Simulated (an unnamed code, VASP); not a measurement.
# HfO2 in two plane-wave programs, part 3 of 3

Wanted: the spread between two codes on one cell, functional and k mesh. The cell is taken from a series of runs on this material, whose earlier steps may have relaxed, scaled, displaced or heated it; both programs get it as it stands.

VASP 6.6.1 and the unnamed code.

So far: Set-up; VASP: zone-centre phonons, PBEsol, pair 1; the unnamed code: zone-centre phonons, PBEsol, pair 1; Side by side; the unnamed code: zone-centre phonons, PBEsol, pair 2.

## (6) VASP: zone-centre phonons, PBEsol, pair 2

Level of this step: PBEsol; plane waves and PAW (O, Hf_pv) (VASP).

The same cell, functional and mesh now go to VASP, with its own data sets.

File INCAR:

```
SYSTEM = HfO2
PREC = Accurate
ENCUT = 600
EDIFF = 1E-08
NELM = 120
ISMEAR = 0
SIGMA = 0.01
LREAL = .FALSE.
ALGO = Normal
GGA = PS
NBANDS = 17
LASPH = .TRUE.
LORBIT = 11
LWAVE = .FALSE.
LCHARG = .FALSE.
ISIF = 2
IBRION = 8
LEPSILON = .TRUE.
GGA_COMPAT = .FALSE.
EFERMI = MIDGAP
KPAR = 2
```

File POSCAR:

```
HfO2
1.0
    0.0000000000      2.5554458153      2.5554458153
    2.5554458153      0.0000000000      2.5554458153
    2.5554458153      2.5554458153      0.0000000000
O Hf
2 1
Direct
    0.2500000000      0.2500000000      0.2500000000
    0.7500000000      0.7500000000      0.7500000000
    0.0000000000      0.0000000000      0.0000000000
```

File KPOINTS:

```
Automatic mesh
0
Gamma
8 8 8
0 0 0
```

The projector-augmented-wave data sets are O and Hf_pv (PBE family, release 64).

Started as:

```sh
$ mpirun -np 2 vasp_std
```

Numbers of over 12 decimals in the logs are rounded to 6 here.

The log of the run:

```text
[banner, memory and clock lines left out]
running    2 mpi-ranks, on    1 nodes
[...]
[... a notice as in an earlier step ...]

 LDA part: xc-table for (Slater+PW92), standard interpolation
 POSCAR, INCAR and KPOINTS ok, starting setup
[...]
entering main loop
       N       E                     dE             d eps       ncg     rms          rms(c)
DAV:   1     0.104262768470E+03    0.10426E+03   -0.13786E+04   986   0.143E+03
DAV:   2    -0.324669999649E+02   -0.13673E+03   -0.13255E+03  1320   0.311E+02
DAV:   3    -0.368420462378E+02   -0.43750E+01   -0.43659E+01  1112   0.512E+01
DAV:   4    -0.368683517536E+02   -0.26306E-01   -0.26300E-01  1345   0.442E+00
[...]
DAV:  14    -0.315697504886E+02   -0.93333E-07   -0.71210E-08  1110   0.213E-03    0.184E-03
DAV:  15    -0.315697504764E+02    0.12193E-07   -0.54832E-09   767   0.549E-04    0.531E-04
DAV:  16    -0.315697504740E+02    0.23970E-08   -0.51876E-10   522   0.178E-04
   1 F= -.31569750E+02 E0= -.31569750E+02  d E =0.000000E+00
[...]
RMM:  14    -0.365878663132E+00   -0.32816E-08    0.19324E-09  5390   0.848E-06    0.215E-05
 first order change of Fermi-energy   0.20311E-04
 force on displaced ion       1 direction 1 :  -9.529   0.000   0.000
 Born effective charge ion    1 direction 1 :  -2.756   0.000   0.000
 Linear response progress:
  Degree of freedom:   2/  2
       N       E                     dE             d eps       ncg     rms          rms(c)
RMM:   1    -0.233574504356E+00   -0.23357E+00    0.21478E+00  2466   0.967E+00
RMM:   2    -0.227694659431E+00    0.58798E-02   -0.28282E-02  3023   0.115E+00    0.734E-01
RMM:   3    -0.226797295337E+00    0.89736E-03   -0.99124E-04  3651   0.158E-01    0.385E-01
RMM:   4    -0.226102840947E+00    0.69445E-03   -0.11951E-04  3920   0.672E-02    0.181E-01
[...]
RMM:  13    -0.225701723699E+00   -0.15608E-07   -0.34713E-07  3975   0.185E-05    0.129E-05
RMM:  14    -0.225701727767E+00   -0.40681E-08   -0.18649E-07  3411   0.124E-05    0.903E-06
RMM:  15    -0.225701731368E+00   -0.36011E-08   -0.90526E-08  2984   0.979E-06    0.304E-06
 first order change of Fermi-energy   0.11959E-03
 force on displaced ion       3 direction 1 :  -3.507   0.000   0.000
 Born effective charge ion    3 direction 1 :   5.512   0.000   0.000
 Born effective charges drift removed
 Linear response finished
```

Parts of OUTCAR (step 6):

```text
  Total       -2.7574967     -2.7574967     -2.7574967     -0.0000000      0.0000000      0.0000000
  in kB     -132.3718248   -132.3718248   -132.3718248     -0.0000000      0.0000000      0.0000000
  external PRESSURE =    -132.3718248 kB  Pullay stress =       0.0000000 kB

 POSITION                                       TOTAL-FORCE (eV/Angst)
 -----------------------------------------------------------------------------------
      1.27772      1.27772      1.27772        -0.000000     -0.000000      0.000000
      3.83317      3.83317      3.83317         0.000000      0.000000     -0.000000
      0.00000      0.00000      0.00000        -0.000000     -0.000000     -0.000000
 -----------------------------------------------------------------------------------
    total drift:                                0.000000     -0.000000      0.000000

 MACROSCOPIC STATIC DIELECTRIC TENSOR (including local field effects in DFT)
 ------------------------------------------------------
           5.354421    -0.000000    -0.000000
          -0.000000     5.354421     0.000000
           0.000000     0.000000     5.354421
 ------------------------------------------------------

 MACROSCOPIC STATIC DIELECTRIC TENSOR IONIC CONTRIBUTION
 ------------------------------------------------------
          46.997094    -0.000000     0.000000
          -0.000000    46.997094     0.000000
           0.000000     0.000000    46.997094
 ------------------------------------------------------

[... 1 part as in an earlier step ...]

[... 1 further part left out ...]
```

## (7) Comparison

What differs besides the data sets and the points named for the pairs above, as far as they apply: the data sets hold 38 valence electrons in the unnamed code (on its PAW soft_1 files) and 22 in VASP. Total energies have different zeros and are not compared.

Both answers:

```csv
quantity,unnamed code,VASP,difference
ε∞ xx,5.40,5.35,+0.90 %
ε∞ yy,5.40,5.35,+0.90 %
ε∞ zz,5.40,5.35,+0.90 %
Born charge of O1 (mean of the diagonal) (e),-2.77,-2.76,-0.02
Born charge of Hf3 (mean of the diagonal) (e),5.55,5.51,+0.04
optical mode 1 to 3 (cm⁻¹),194.6,187.4,+3.88 %
optical mode 4 to 6 (cm⁻¹),546.6,542.4,+0.78 %
```

Modes are paired by rising frequency, not by their patterns, so a pair may set unlike modes beside each other; they are those without the splitting of longitudinal modes.

## (8) the unnamed code: zone-centre phonons, PBEsol, pair 3

Second derivatives magnify differences that forces hide, and they need a tight electronic threshold. The cell compared in this pair holds 34.02 Å³, against 33.38 Å³ for the pair before.

The cell is taken from a series of runs on this material, whose earlier steps may have relaxed, scaled, displaced or heated it; both programs get it as it stands.

File input.yaml:

```yaml
crystal:
  lattice:
    - [0.0, 2.571722979, 2.571722979]
    - [2.571722979, 0.0, 2.571722979]
    - [2.571722979, 2.571722979, 0.0]
  atoms:
    - { symbol: O, position: [0.25, 0.25, 0.25] }
    - { symbol: O, position: [0.75, 0.75, 0.75] }
    - { symbol: Hf, position: [0.0, 0.0, 0.0] }
kpoints:
  mp_grid: { grid: [8, 8, 8] }
hamiltonian:
  xc: pbesol
  pseudopotentials: { kind: paw, paw: { folder: soft_1 }, xc_functional: pbe }
scf:
  occupations: { method: fixed }
output:
  eigenvalues: true
phonons:
  method: dfpt
  dielectric: true
  rigid_motions: translations
```

Started as:

```sh
$ dft run input.yaml --threads 4 --pin off --max-ram 10240MiB --backend cpu --events-out ev --progress --plain --runs-dir out
```

The log of the run:

```text
[...]
Crystal: 3 atoms, lattice volume = 34.018 Å³
Basis set: ecut = 420 eV, 645 PW (Γ), exchange–correlation on 50×50×50 points (8 copies of the dense FFT grid, shifted against one another)
Bands: 23, of which v1, the nominal top of the filled ones, is band 19 counted from 1 (18 counted from 0)
Symmetry: 48 space group operations
k-points: 95 of 512 (irreducible under 4 space group operations, time reversal used)
[...]
optical modes at Γ + LO–TO along q̂ = [1.0000, 0.0000, 0.0000]:
      ω (cm⁻¹)  modes    IR ((D/Å)²/amu)
[...]
optical modes at Γ + LO–TO along q̂ = [0.0000, 1.0000, 0.0000]:
      ω (cm⁻¹)  modes    IR ((D/Å)²/amu)
[...]
576.37      1            26.1237
  optical modes at Γ + LO–TO along q̂ = [0.0000, 0.0000, 1.0000]:
      ω (cm⁻¹)  modes    IR ((D/Å)²/amu)
        172.89      2            52.2474
        530.77      3             0.0000
        576.37      1            26.1237
[key lines of the parts left out:]
SCF converged after 10 iterations
Free energy (F): -16725.764486 eV
Fermi energy:    13.865198 eV
```

Wall time 12 s (4 threads of AMD EPYC 7B13 (Zen 3), shared host); peak memory 0.63 GiB.

## (9) VASP: zone-centre phonons, PBEsol, pair 3

The same cell, functional and mesh now go to VASP, with its own data sets.

INCAR is that of step 6.

File POSCAR:

```
HfO2
1.0
    0.0000000000      2.5717229790      2.5717229790
    2.5717229790      0.0000000000      2.5717229790
    2.5717229790      2.5717229790      0.0000000000
O Hf
2 1
Direct
    0.2500000000      0.2500000000      0.2500000000
    0.7500000000      0.7500000000      0.7500000000
    0.0000000000      0.0000000000      0.0000000000
```

KPOINTS is that of step 6.

Started as:

```sh
$ mpirun -np 2 vasp_std
```

The log of the run:

```text
[... set-up lines as in an earlier step ...]
 entering main loop
       N       E                     dE             d eps       ncg     rms          rms(c)
DAV:   1     0.995264284984E+02    0.99526E+02   -0.13863E+04   986   0.143E+03
DAV:   2    -0.326437484402E+02   -0.13217E+03   -0.12942E+03  1289   0.309E+02
DAV:   3    -0.368216970299E+02   -0.41779E+01   -0.41673E+01  1111   0.500E+01
DAV:   4    -0.368471459521E+02   -0.25449E-01   -0.25444E-01  1331   0.435E+00
[...]
DAV:  14    -0.315102990271E+02   -0.10813E-06   -0.86866E-08  1112   0.234E-03    0.285E-03
DAV:  15    -0.315102990080E+02    0.19129E-07   -0.51994E-09   837   0.528E-04    0.628E-04
DAV:  16    -0.315102990047E+02    0.32428E-08   -0.64824E-10   524   0.195E-04
   1 F= -.31510299E+02 E0= -.31510299E+02  d E =0.000000E+00
 Linear response reoptimize wavefunctions to high precision
DAV:   1    -0.315102990054E+02   -0.65552E-09   -0.86909E-11   538   0.802E-05
DAV:   2    -0.315102990054E+02   -0.17280E-10   -0.55347E-12   510   0.239E-05
 Linear response G [H, r] |phi>, progress :
  Direction:   1
[...]
RMM:  12    -0.365744321427E+00    0.64203E-08    0.20519E-08  6007   0.206E-05    0.159E-04
 first order change of Fermi-energy   0.20303E-04
 force on displaced ion       1 direction 1 :  -8.800   0.000   0.000
 Born effective charge ion    1 direction 1 :  -2.754   0.000   0.000
 Linear response progress:
  Degree of freedom:   2/  2
       N       E                     dE             d eps       ncg     rms          rms(c)
RMM:   1    -0.234144782061E+00   -0.23414E+00    0.21238E+00  2465   0.967E+00
RMM:   2    -0.228380246729E+00    0.57645E-02   -0.28528E-02  3024   0.116E+00    0.704E-01
RMM:   3    -0.227475332904E+00    0.90491E-03   -0.10039E-03  3651   0.159E-01    0.367E-01
RMM:   4    -0.226779912769E+00    0.69542E-03   -0.12174E-04  3923   0.674E-02    0.176E-01
[...]
RMM:  14    -0.226368999506E+00   -0.43295E-08   -0.26066E-07  3462   0.114E-05    0.372E-06
RMM:  15    -0.226369002521E+00   -0.30156E-08   -0.13964E-07  2985   0.862E-06    0.621E-06
RMM:  16    -0.226369004210E+00   -0.16883E-08   -0.72817E-08  2727   0.731E-06    0.329E-06
 first order change of Fermi-energy   0.12247E-03
 force on displaced ion       3 direction 1 :  -2.694   0.000   0.000
 Born effective charge ion    3 direction 1 :   5.508   0.000   0.000
 Born effective charges drift removed
 Linear response finished
```

From OUTCAR (step 9):

```text
  Total       -3.6398497     -3.6398497     -3.6398497      0.0000000      0.0000000      0.0000000
  in kB     -171.4318398   -171.4318398   -171.4318398      0.0000000      0.0000000      0.0000000
  external PRESSURE =    -171.4318398 kB  Pullay stress =       0.0000000 kB

 POSITION                                       TOTAL-FORCE (eV/Angst)
 -----------------------------------------------------------------------------------
      1.28586      1.28586      1.28586         0.000000      0.000000      0.000000
      3.85758      3.85758      3.85758        -0.000000     -0.000000     -0.000000
      0.00000      0.00000      0.00000        -0.000000      0.000000      0.000000
 -----------------------------------------------------------------------------------
    total drift:                                0.000000     -0.000000      0.000000

 MACROSCOPIC STATIC DIELECTRIC TENSOR (including local field effects in DFT)
 ------------------------------------------------------
           5.374054    -0.000000     0.000000
          -0.000000     5.374054    -0.000000
           0.000000    -0.000000     5.374054
 ------------------------------------------------------

 MACROSCOPIC STATIC DIELECTRIC TENSOR IONIC CONTRIBUTION
 ------------------------------------------------------
          60.135628    -0.000000    -0.000000
          -0.000000    60.135628     0.000000
          -0.000000     0.000000    60.135628
 ------------------------------------------------------

[... 1 part as in an earlier step ...]

[... 1 further part left out ...]
```

## (10) Comparison

What differs besides the data sets and the points named for the pairs above, as far as they apply: the data sets hold 38 valence electrons in the unnamed code (on its PAW soft_1 files) and 22 in VASP. Total energies have different zeros and are not compared.

The two programs side by side:

```csv
quantity,unnamed code,VASP,difference
ε∞ xx,5.42,5.37,+0.82 %
ε∞ yy,5.42,5.37,+0.82 %
ε∞ zz,5.42,5.37,+0.82 %
Born charge of O1 (mean of the diagonal) (e),-2.77,-2.75,-0.02
Born charge of Hf3 (mean of the diagonal) (e),5.54,5.51,+0.03
optical mode 1 to 3 (cm⁻¹),172.9,163.5,+5.72 %
optical mode 4 to 6 (cm⁻¹),530.8,525.8,+0.94 %
```

Modes are paired by rising frequency, not by their patterns, so a pair may set unlike modes beside each other; they are those without the splitting of longitudinal modes.

## (11) Results

* r.m.s. difference of the optical zone-centre modes, each program's sorted by frequency (zone-centre phonons, PBEsol, pair 1): 4.9 cm⁻¹
* difference in optical mode 1 to 3 (zone-centre phonons, PBEsol, pair 1): +2.7 %
* r.m.s. difference of the optical zone-centre modes, each program's sorted by frequency (zone-centre phonons, PBEsol, pair 2): 5.9 cm⁻¹
* difference in optical mode 1 to 3 (zone-centre phonons, PBEsol, pair 2): +3.9 %
* r.m.s. difference of the optical zone-centre modes, each program's sorted by frequency (zone-centre phonons, PBEsol, pair 3): 7.5 cm⁻¹
* difference in optical mode 1 to 3 (zone-centre phonons, PBEsol, pair 3): +5.7 %

The r.m.s. difference of the optical zone-centre modes, each program's sorted by frequency is 4.9 cm⁻¹ (zone-centre phonons, PBEsol, pair 1). The data sets hold unlike numbers of valence electrons (38 in the unnamed code and 22 in VASP), so part of the differences may come from the potentials. Among the rows given in per cent, the largest difference of the zone-centre phonons, PBEsol, pair 1 pair is in optical mode 1 to 3, +2.7 %. Among the rows given in per cent, the largest difference of the zone-centre phonons, PBEsol, pair 2 pair is in optical mode 1 to 3, +3.9 %. Among the rows given in per cent, the largest difference of the zone-centre phonons, PBEsol, pair 3 pair is in optical mode 1 to 3, +5.7 %. Such differences can come from data sets, numerical settings and the points named under the comparisons, not from the functional's error against experiment.

[Lines on the potential files, build, host, timing and source positions are cut from VASP's logs without a mark.]

[Logs are printed without paths, hosts, clocks, repeated set-up lines and the standing remarks that a program may print on its own settings, such as how far it seeks lower states.]

[Hosts, paths, dates, database ids (printed as entryN), source tags and the programs' standing remarks are cut or masked in the printed files.]

[VASP runs that did not converge can be left out without a line of their own.]
